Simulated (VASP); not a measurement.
# ZrHg (P4/mmm) in VASP: vibrations by perturbation theory with PBEsol

Aim: the vibrations by perturbation theory of ZrHg with PBEsol.

All numbers are computed with VASP 6.6.1; they aren't measurements. Logs are shortened: lines on timing, memory, paths and dates and some standing lists are left out, and cuts for length are marked.

### 1 The cell of the first run

The structure is tetragonal, space group P4/mmm (No. 123). The conventional cell has a = 3.118 Å, b = 3.118 Å, c = 4.225 Å, α = 90.00°, β = 90.00°, γ = 90.00°. Zr (site symmetry 4/mmm) has 8 Hg at 3.05 Å and 4 Zr at 3.12 Å within 4.0 Å. Hg (site symmetry 4/mmm) has 8 Zr at 3.05 Å and 4 Hg at 3.12 Å within 4.0 Å.

### 2 Vibrations by perturbation theory, PBEsol

INCAR reads:

```
SYSTEM = ZrHg
  PREC = Accurate
  ENCUT = 520
  EDIFF = 1E-8
  ISMEAR = -1
  SIGMA = 0.15
  LREAL = .FALSE.
  LASPH = .TRUE.
  NELM = 100
  ALGO = Normal
  ISIF = 2
  LWAVE = .FALSE.
  LCHARG = .FALSE.
  GGA = PS
  NBANDS = 19
  IBRION = 8
  NSW = 1
```

KPOINTS reads:

```
Automatic mesh
0
G
  14 14 10
  0 0 0
```

POSCAR reads:

```
ZrHg
1.0
    3.1180826756      0.0000000000      0.0000000000
    0.0000000000      3.1180826756      0.0000000000
    0.0000000000      0.0000000000      4.2249027932
Zr Hg
1 1
Direct
    0.5000000000      0.5000000000      0.5000000000
    0.0000000000      0.0000000000      0.0000000000
```

Potentials or basis: VASP PAW PBE potentials, release 64 (Zr_sv, Hg).

Launch:

```sh
$ cat potpaw_PBE.64/Zr_sv/POTCAR potpaw_PBE.64/Hg/POTCAR > POTCAR
$ mpirun -np 1 vasp_std > vasp.out
```

OUTCAR:

```text
SYSTEM = ZrHg
   PREC = Accurate
   ENCUT = 520
   EDIFF = 1E-8
   ISMEAR = -1
   LREAL = .FALSE.
   LASPH = .TRUE.
   NELM = 100
   ISIF = 2
   GGA = PS
   IBRION = 8
   NSW = 1

 ion  position               nearest neighbor table
   1  0.500  0.500  0.500-   2 3.05   2 3.05   2 3.05   2 3.05   2 3.05   2 3.05   2 3.05   2 3.05

   2  0.000  0.000  0.000-   1 3.05   1 3.05   1 3.05   1 3.05   1 3.05   1 3.05   1 3.05   1 3.05

  LATTYP: Found a simple tetragonal cell.
 ALAT       =     3.1180826756
 C/A-ratio  =     1.3549681752

  Lattice vectors:

 A1 = (   3.1180826756,   0.0000000000,   0.0000000000)
 A2 = (   0.0000000000,   3.1180826756,   0.0000000000)
 A3 = (   0.0000000000,   0.0000000000,   4.2249027932)

Analysis of symmetry for initial positions (statically):
=====================================================================
 Subroutine PRICEL returns:
 Original cell was already a primitive cell.

 Routine SETGRP: Setting up the symmetry group for a
 simple tetragonal supercell.

 Subroutine GETGRP returns: Found 16 space group operations
 (whereof 16 operations were pure point group operations)
 out of a pool of 16 trial point group operations.

The static configuration has the point symmetry D_4h.

Analysis of symmetry for dynamics (positions and initial velocities):
=====================================================================
 Subroutine PRICEL returns:
 Original cell was already a primitive cell.

 Routine SETGRP: Setting up the symmetry group for a
 simple tetragonal supercell.

 Subroutine GETGRP returns: Found 16 space group operations
 (whereof 16 operations were pure point group operations)
 out of a pool of 16 trial point group operations.

The dynamic configuration has the point symmetry D_4h.

 Subroutine INISYM returns: Found 16 space group operations
 (whereof 16 operations are pure point group operations),
 and found     1 'primitive' translations

----------------------------------------------------------------------------------------

                                     Primitive cell

  volume of cell :      41.0764

  direct lattice vectors                    reciprocal lattice vectors
     3.118082676  0.000000000  0.000000000     0.320709905  0.000000000  0.000000000
     0.000000000  3.118082676  0.000000000     0.000000000  0.320709905  0.000000000
     0.000000000  0.000000000  4.224902793     0.000000000  0.000000000  0.236691836

  length of vectors
     3.118082676  3.118082676  4.224902793     0.320709905  0.320709905  0.236691836

  position of ions in fractional coordinates (direct lattice)
     0.500000000  0.500000000  0.500000000
     0.000000000  0.000000000  0.000000000

  ion indices of the primitive-cell ions
   primitive index   ion index
                 1           1
                 2           2

----------------------------------------------------------------------------------------

 KPOINTS: Automatic mesh

Automatic generation of k-mesh.
 Grid dimensions read from file:
 generate k-points for:   14   14   10

 Generating k-lattice:

  Cartesian coordinates                     Fractional coordinates (reciprocal lattice)
     0.022907850  0.000000000  0.000000000     0.071428571  0.000000000  0.000000000
     0.000000000  0.022907850  0.000000000     0.000000000  0.071428571  0.000000000
     0.000000000  0.000000000  0.023669184     0.000000000  0.000000000  0.100000000

  Length of vectors
     0.022907850  0.022907850  0.023669184

  Shift w.r.t. Gamma in fractional coordinates (k-lattice)
     0.000000000  0.000000000  0.000000000

 Subroutine IBZKPT returns following result:
 ===========================================

 Found    216 irreducible k-points:

 Following reciprocal coordinates:
            Coordinates               Weight
  0.000000  0.000000  0.000000      1.000000
  0.071429  0.000000  0.000000      4.000000
  0.142857  0.000000  0.000000      4.000000
  0.214286  0.000000  0.000000      4.000000
  0.285714  0.000000  0.000000      4.000000
  0.357143  0.000000  0.000000      4.000000
[... 16 lines left out ...]
  0.285714  0.214286  0.000000      8.000000
  0.357143  0.214286  0.000000      8.000000
 [... further k-points ...]
   k-points           NKPTS =    216   k-points in BZ     NKDIM =    216   number of bands    NBANDS=     19
   number of dos      NEDOS =    301   number of ions     NIONS =      2
   total plane-waves  NPLWV =  18432
   dimension x,y,z NGX =    24 NGY =   24 NGZ =   32
   dimension x,y,z NGXF=    48 NGYF=   48 NGZF=   64
   ions per type =               1   1
   NGX,Y,Z   is equivalent  to a cutoff of  12.80, 12.80, 12.59 a.u.
   NGXF,Y,Z  is equivalent  to a cutoff of  25.59, 25.59, 25.18 a.u.
 SYSTEM =  ZrHg
   PREC   = accura    normal or accurate (medium, high low for compatibility)
   ISTART =      0    job   : 0-new  1-cont  2-samecut
   ICHARG =      2    charge: 1-file 2-atom 10-const
   ISPIN  =      1    spin polarized calculation?
   LNONCOLLINEAR =      F non collinear calculations
   LSORBIT =      F    spin-orbit coupling
   LASPH  =      T    aspherical Exc in radial PAW
   ENCUT  =  520.0 eV  38.22 Ry    6.18 a.u.   5.80  5.80  7.86*2*pi/ulx,y,z
   NELM   =    100;   NELMIN=  2; NELMDL= -5     # of ELM steps
   EDIFF  = 0.1E-07   stopping-criterion for ELM
   LREAL  =      F    real-space projection
   EDIFFG = 0.1E-06   stopping-criterion for IOM
   NSW    =      1    number of steps for IOM
   IBRION =      8    ionic relax: 0-MD 1-quasi-New 2-CG
   NFREE  =      0    steps in history (QN), initial steepest desc. (CG)
   ISIF   =      2    stress and relaxation
   ISYM   =      2    0-nonsym 1-usesym 2-fastsym
   POTIM  = 0.5000    time-step for ionic-motion
   TEBEG  =    0.0;   TEEND  =   0.0 temperature during run
   PSTRESS=    0.0 pullay stress
   NELECT =      24.0000    total number of electrons
   NUPDOWN=      -1.0000    fix difference up-down
   EMIN   =  10.00;   EMAX   =-10.00  energy-range for DOS
   EFERMI =   0.00;   METHOD = LEGACY
   ISMEAR =    -1;   SIGMA  =   0.15  broadening in eV -4-tet -1-fermi 0-gaus
   EFERMI_NEDOS =   21; number of points for ismear=-14 and -15
   IALGO  =     38    algorithm
   IMIX   =      4    mixing-type and parameters
     AMIX     =   0.40;   BMIX     =  1.00
     AMIX_MAG =   1.60;   BMIX_MAG =  1.00
  volume/ion in A,a.u.               =      20.54       138.60
  Fermi-wavevector in a.u.,A,eV,Ry     =   1.368615  2.586307 25.485163  1.873107
  Thomas-Fermi vector in A             =   2.494563
   LORBIT       =      0    0 simple, 1 ext, 2 COOP (PROOUT), +10 PAW based schemes
   GGA     = PS    functional components
   LHFCALC =     F    Hartree Fock is set to
   AEXX    =    0.0000 exact exchange contribution
   IVDW    =     0    specifies the selected vdW correction
   LEPSILON=     F    determine dielectric tensor
   LRPA    =     F    only Hartree local field effects (RPA)
 non-spin polarized calculation
  energy-cutoff  :      520.00
  volume of cell :       41.08
 maximum number of plane-waves:      1124
 NGX is ok and might be reduce to    24
   NGX = 11   NGY = 11   NGZ = 15

--------------------------------------- Ionic step        1  -------------------------------------------

 number of electron      24.0000000 magnetization

 Free energy of the ion-electron system (eV)
  ---------------------------------------------------
  ext. energy  EPLUGINS =         0.00000000
  ---------------------------------------------------
  free energy    TOTEN  =       -10.32529050 eV

  energy without entropy =      -10.18778120  energy(sigma->0) =      -10.25653585

 E-fermi :   7.1509     XC(G=0): -11.8419

 val. band max:        7.1507006820   @ k =   0.2857   0.1429   0.0000
 cond. band min:       7.1514330729   @ k =   0.2857   0.0714   0.4000
 fundamental gap:      0.0007323910
 Fermi energy:         7.1508528507

 k-point     1 :       0.0000    0.0000    0.0000
  band No.  band energies     occupation
      1     -41.6750      2.00000
      2     -19.8569      2.00000
      3     -19.3552      2.00000
      4     -19.3552      2.00000
      5      -1.8448      2.00000
      6      -1.1821      2.00000
[... 505 lines left out ...]
      6      -0.5403      2.00000
[... 11 lines left out ...]
     18      15.4991      0.00000
     19      17.3023      0.00000

 [... further k-points ...]
[... 5 lines left out ...]
  --------------------------------------------------------------------------------------
  -------------------------------------------------------------------------------------
  Total        0.1057000      0.1057000      0.0945078      0.0000000     -0.0000000      0.0000000
  in kB        4.1228141      4.1228141      3.6862608      0.0000000     -0.0000000      0.0000000
  external PRESSURE =       3.9772963 kB  Pullay stress =       0.0000000 kB

 VOLUME and BASIS-vectors are now :
 -----------------------------------------------------------------------------
  energy-cutoff  :      520.00
  volume of cell :       41.08
      direct lattice vectors                 reciprocal lattice vectors
     3.118082676  0.000000000  0.000000000     0.320709905  0.000000000  0.000000000
     0.000000000  3.118082676  0.000000000     0.000000000  0.320709905  0.000000000
     0.000000000  0.000000000  4.224902793     0.000000000  0.000000000  0.236691836

 POSITION                                       TOTAL-FORCE (eV/Angst)
 -----------------------------------------------------------------------------------
      1.55904      1.55904      2.11245         0.000000      0.000000      0.000000
      0.00000      0.00000      0.00000         0.000000      0.000000      0.000000
 -----------------------------------------------------------------------------------
    total drift:                                0.000000      0.000000     -0.000000

  FREE ENERGIE OF THE ION-ELECTRON SYSTEM (eV)
  ---------------------------------------------------
  free  energy   TOTEN  =       -10.3252904964 eV

  energy  without entropy=      -10.1877812022  energy(sigma->0) =      -10.25653585

[... ionic steps 2 to 3 ...]

--------------------------------------- Ionic step        4  -------------------------------------------

------------------------ aborting loop because EDIFF is reached ----------------------------------------
[... 11 lines left out ...]
[... ionic steps 8 to 8 ...]

--------------------------------------- Ionic step        9  -------------------------------------------

 Free energy of the ion-electron system (eV)
  ---------------------------------------------------
  ---------------------------------------------------
  free energy    TOTEN  =        -0.38120270 eV

  energy without entropy =       -0.38120270

------------------------ aborting loop because EDIFF is reached ----------------------------------------

 INTERNAL STRAIN TENSOR  FOR ION    2  DIRECTION 3   (eV/Angst):
 -----------------------------------------------------------------------------
    -0.03287  0.00000  0.00000
     0.00000 -0.03287 -0.00000
     0.00000  0.00000  0.02550

 INTERNAL STRAIN TENSOR FOR ION    2 for displacements in x,y,z  (eV/Angst):
          X           Y           Z          XY          YZ          ZX
  --------------------------------------------------------------------------------
  x     0.00000     0.00000     0.00000     0.00000     0.00000     0.00000
  y     0.00000     0.00000     0.00000     0.00000     0.00000     0.00000
  z     0.00000     0.00000     0.00000     0.00000     0.00000     0.00000

 SECOND DERIVATIVES (NOT SYMMETRIZED)
 ------------------------------------
               1X          1Y          1Z          2X          2Y          2Z
  1X    -3.068869    0.000000    0.000000    3.068869    0.000000    0.000000
  1Y     0.000000   -3.068869    0.000000    0.000000    3.068869    0.000000
  1Z     0.000000    0.000000   -5.681476    0.000000    0.000000    5.681476
  2X     3.062142    0.000000    0.000000   -3.062142    0.000000    0.000000
  2Y     0.000000    3.062142    0.000000    0.000000   -3.062142    0.000000
  2Z     0.000000   -0.000000    5.689687   -0.000000    0.000000   -5.689687

 Eigenvectors and eigenvalues of the dynamical matrix
 ----------------------------------------------------

   1 f  =    4.706773 THz    29.573530 2PiTHz  157.001063 cm-1    19.465642 meV
             X         Y         Z           dx          dy          dz
      1.559041  1.559041  2.112451     0.000000    0.000000   -0.828903
      0.000000  0.000000  0.000000     0.000000   -0.000000    0.559393
[... 21 lines left out ...]
   6 f/i=    0.001758 THz     0.011044 2PiTHz    0.058629 cm-1     0.007269 meV
             X         Y         Z           dx          dy          dz
      1.559041  1.559041  2.112451    -0.523504   -0.195146    0.000000
      0.000000  0.000000  0.000000    -0.777136   -0.289692    0.000000

--------------------------------------------------------------------------------------------------------

 ELASTIC MODULI CONTR FROM IONIC RELAXATION (kBar)
 Direction    XX          YY          ZZ          XY          YZ          ZX
 --------------------------------------------------------------------------------
 XX           0.0000      0.0000      0.0000      0.0000      0.0000      0.0000
 YY           0.0000      0.0000      0.0000      0.0000      0.0000      0.0000
 ZZ           0.0000      0.0000      0.0000      0.0000      0.0000      0.0000
 XY           0.0000      0.0000      0.0000      0.0000      0.0000      0.0000
 YZ           0.0000      0.0000      0.0000      0.0000      0.0000      0.0000
 ZX           0.0000      0.0000      0.0000      0.0000      0.0000      0.0000
 --------------------------------------------------------------------------------
```

It took 13 min on 1 thread of Intel Xeon Platinum 8559C (Emerald Rapids), shared host; peak memory 0.69 GiB.

Results:

```yaml
Highest_phonon_frequency_at_Γ: 157 cm⁻¹
```

Phonon frequencies in cm⁻¹ (negative: imaginary):
```
              q point        frequencies
(0.000, 0.000, 0.000)  0 0 0 115 115 157
```

Caveat: the PAW data sets were made with another functional, which shifts forces and pressure a little; spin-orbit coupling is left out, which moves the levels of the heavy elements.
